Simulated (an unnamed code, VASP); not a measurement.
# Zr2Cu in two plane-wave programs, part 2 of 2

One calculation is typed for both programs; each brings its own data sets. How far apart do they land? The cell is taken from a series of runs on this material, whose earlier steps may have relaxed, scaled, displaced or heated it; both programs get it as it stands.

VASP 6.6.1 and the unnamed code.

So far: The structure; VASP: relaxation of cell and atoms, PBEsol, pair 1; the unnamed code: relaxation of cell and atoms, PBEsol, pair 1; Side by side.

## Step 5: unnamed code: relaxation of cell and atoms, PBEsol, pair 2

Level of this step: the unnamed code beside VASP: Kohn-Sham DFT, plane waves, PBEsol (unnamed code).

The relaxed volume is the usual yardstick between codes: in a stiff, nearly cubic crystal its relative difference is about their pressure difference at one cell divided by the bulk modulus.

The cell is taken from a series of runs on this material, whose earlier steps may have relaxed, scaled, displaced or heated it; both programs get it as it stands.

input.yaml

```yaml
crystal:
  lattice:
    - [-1.5904816294, 1.5904816294, 5.5446719253]
    - [1.5904816294, -1.5904816294, 5.5446719253]
    - [1.5904816294, 1.5904816294, -5.5446719253]
  atoms:
    - { symbol: Zr, position: [0.3461939036, 0.3461939036, 0.0] }
    - { symbol: Zr, position: [0.6538060964, 0.6538060964, 0.0] }
    - { symbol: Cu, position: [0.0, 0.0, 0.0] }
kpoints:
  mp_grid: { grid: [14, 14, 14] }
hamiltonian:
  xc: pbesol
scf:
  occupations: { method: gaussian, width: 0.1 }
output:
  forces: true
  stress: true
  eigenvalues: true
relax:
  adjacent_minimum: "off"
  f_tol: 0.005
  max_steps: 80
  cell: { stress_tol: 0.05 }
```

On the command line:

```bash
> dft run input.yaml --threads 4 --pin off --max-ram 8192MiB --backend cpu --events-out ev --progress --plain --runs-dir out
```

Numbers of over 12 decimals in the logs are rounded to 6 here.

The log of the run:

```text
[...]
Crystal: 3 atoms, lattice volume = 56.104 Å³
Basis set: ecut = 420 eV, 1103 PW (Γ), FFT grids on a1+a3, a2+a3, a3, exchange–correlation on 48×48×80 points (8 copies of the dense FFT grid, shifted against one another)
Bands: 26, of which v1, the nominal top of the filled ones, is band 22 counted from 1 (21 counted from 0)
Symmetry: 16 space group operations
[...]
--- Relaxed structure (4 steps of the walk, 3 accepted, 1 SCFs on fresh bases) ---
[...]
cell:  # Å, volume = 56.1163 Å³
    - [-1.593711, 1.593711, 5.523448]
    - [1.593711, -1.593711, 5.523448]
    - [1.593711, 1.593711, -5.523448]
  atoms:
    - { symbol: Zr, position: [0.346512, 0.346512, 0] }
    - { symbol: Zr, position: [0.653488, 0.653488, 0] }
    - { symbol: Cu, position: [0, 0, 0] }
[key lines of the parts left out:]
SCF converged after 8 iterations
Free energy (F): -14846.461305 eV
Fermi energy:    15.141129 eV
P = ⅓ Tr σ = -0.0086 GPa (-0.086 kbar)
```

Elapsed: 20 s, on 4 threads of Arm Neoverse V2, shared host; peak memory 0.6 GiB.

## Step 6: VASP: relaxation of cell and atoms, PBEsol, pair 2

The same cell, functional, mesh and smearing now go to VASP, with its own data sets.

INCAR

```
SYSTEM = Zr2Cu
PREC = Accurate
ENCUT = 600
EDIFF = 1E-07
NELM = 120
ISMEAR = 0
SIGMA = 0.1
LREAL = .FALSE.
ALGO = Normal
GGA = PS
NBANDS = 23
LASPH = .TRUE.
LORBIT = 11
LWAVE = .FALSE.
LCHARG = .FALSE.
ISIF = 3
IBRION = 2
NSW = 80
EDIFFG = -0.005
GGA_COMPAT = .FALSE.
NELMIN = 4
KPAR = 2
```

POSCAR

```
Zr2Cu
1.0
   -1.5904820000      1.5904820000      5.5446720000
    1.5904820000     -1.5904820000      5.5446720000
    1.5904820000      1.5904820000     -5.5446720000
Zr Cu
2 1
Direct
    0.3461938777      0.3461938777      0.0000000000
    0.6538061223      0.6538061223      0.0000000000
    0.0000000000      0.0000000000      0.0000000000
```

KPOINTS

```
Automatic mesh
0
Gamma
14 14 14
0 0 0
```

PAW data sets: Zr_sv and Cu (PBE family, release 64).

On the command line:

```bash
> mpirun -np 2 vasp_std
```

The log of the run:

```text
[banner, memory and clock lines left out]
running    2 mpi-ranks, on    1 nodes
[...]
[... a notice as in an earlier step ...]

 LDA part: xc-table for (Slater+PW92), standard interpolation
 POSCAR, INCAR and KPOINTS ok, starting setup
[...]
entering main loop
       N       E                     dE             d eps       ncg     rms          rms(c)
DAV:   1     0.400500935565E+03    0.40050E+03   -0.18931E+04 11343   0.203E+03
DAV:   2     0.119389439789E+02   -0.38856E+03   -0.37660E+03 12686   0.498E+02
DAV:   3    -0.222714215386E+02   -0.34210E+02   -0.32506E+02 17666   0.138E+02
DAV:   4    -0.257369465983E+02   -0.34655E+01   -0.34442E+01 18055   0.303E+01
[...]
DAV:  16    -0.228808703856E+02    0.30681E-04   -0.11403E-04 15422   0.223E-01    0.380E-03
DAV:  17    -0.228808716163E+02   -0.12307E-05   -0.12482E-05 16404   0.369E-02    0.583E-03
DAV:  18    -0.228808715493E+02    0.67002E-07   -0.87073E-07 11539   0.675E-03
   1 F= -.22880872E+02 E0= -.22876874E+02  d E =-.228809E+02
[... from here on, the cycles between the ionic steps are left out ...]
   2 F= -.22881145E+02 E0= -.22877162E+02  d E =-.273920E-03
   3 F= -.22881210E+02 E0= -.22877230E+02  d E =-.338206E-03
   4 F= -.22881223E+02 E0= -.22877246E+02  d E =-.350963E-03
   5 F= -.22881236E+02 E0= -.22877258E+02  d E =-.364079E-03
   6 F= -.22881282E+02 E0= -.22877311E+02  d E =-.465439E-04
   7 F= -.22881282E+02 E0= -.22877311E+02  d E =-.465734E-04
   8 F= -.22881291E+02 E0= -.22877322E+02  d E =-.871699E-05
 trial-energy change:   -0.000009  1 .order   -0.000011   -0.000031    0.000010
 step:   0.8420(harm=  0.9099)  dis= 0.00033  next Energy=   -22.881292 (dE=-0.102E-04)
 reached required accuracy - stopping structural energy minimisation
```

OUTCAR, selected parts (step 6):

```text
  Total       -0.0068580     -0.0068580     -0.0002412      0.0000000      0.0000000      0.0000000
  in kB       -0.1954588     -0.1954588     -0.0068746      0.0000000      0.0000000      0.0000000
  external PRESSURE =      -0.1325974 kB  Pullay stress =       0.0000000 kB

 POSITION                                       TOTAL-FORCE (eV/Angst)
 -----------------------------------------------------------------------------------
      1.59508      1.59508     -1.69686         0.000000      0.000000      0.001984
      0.00000      0.00000      7.22054        -0.000000     -0.000000     -0.001984
      0.00000      0.00000      0.00000        -0.000000     -0.000000      0.000000
 -----------------------------------------------------------------------------------
    total drift:                               -0.000000      0.000000     -0.000000

  FREE ENERGIE OF THE ION-ELECTRON SYSTEM (eV)
  ---------------------------------------------------
  free  energy   TOTEN  =       -22.8812909192 eV

  energy  without entropy=      -22.8733521379  energy(sigma->0) =      -22.87732153

[... 1 part as in an earlier step ...]

[... 3 further parts left out ...]
[key lines of the parts left out:]
E-fermi :   9.0321
```

## Step 7: Differences

What differs besides the data sets and the points named for the pairs above, as far as they apply: the data sets hold 43 valence electrons in the unnamed code (on its default PAW (the set named soft_2) files) and 35 in VASP. Total energies have different zeros and are not compared.

Both answers:

```
                                         quantity  unnamed  VASP  difference
                                      volume (Å³)   56.12  56.22     -0.18 %
edge a after relaxation, in the typed setting (Å)   5.966  5.966     -0.02 %
```

## Step 8: Results

| Item | Value |
| --- | --- |
| difference in volume (relaxation of cell and atoms, PBEsol, pair 1) | -0.17 % |
| difference in volume (relaxation of cell and atoms, PBEsol, pair 2) | -0.18 % |

**Reading.** The difference in volume is -0.18 % (relaxation of cell and atoms, PBEsol, pair 2), within the 1.2 % picked in this series as the mark of a large difference, as far as the stopping tolerances let one tell. The data sets hold unlike numbers of valence electrons (43 in the unnamed code and 35 in VASP), so part of the differences may come from the potentials. 1 further pair of this series is not shown here. How closely two codes agree says nothing of how well the functional describes the real material.

[Lines on the potential files, build, host, timing and source positions are cut from VASP's logs without a mark.]

[Logs are printed without paths, hosts, clocks, repeated set-up lines and the standing remarks that a program may print on its own settings, such as how far it seeks lower states.]

[Hosts, paths, dates, database ids (printed as entryN), source tags and the programs' standing remarks are cut or masked in the printed files.]

[VASP runs that did not converge can be left out without a line of their own.]
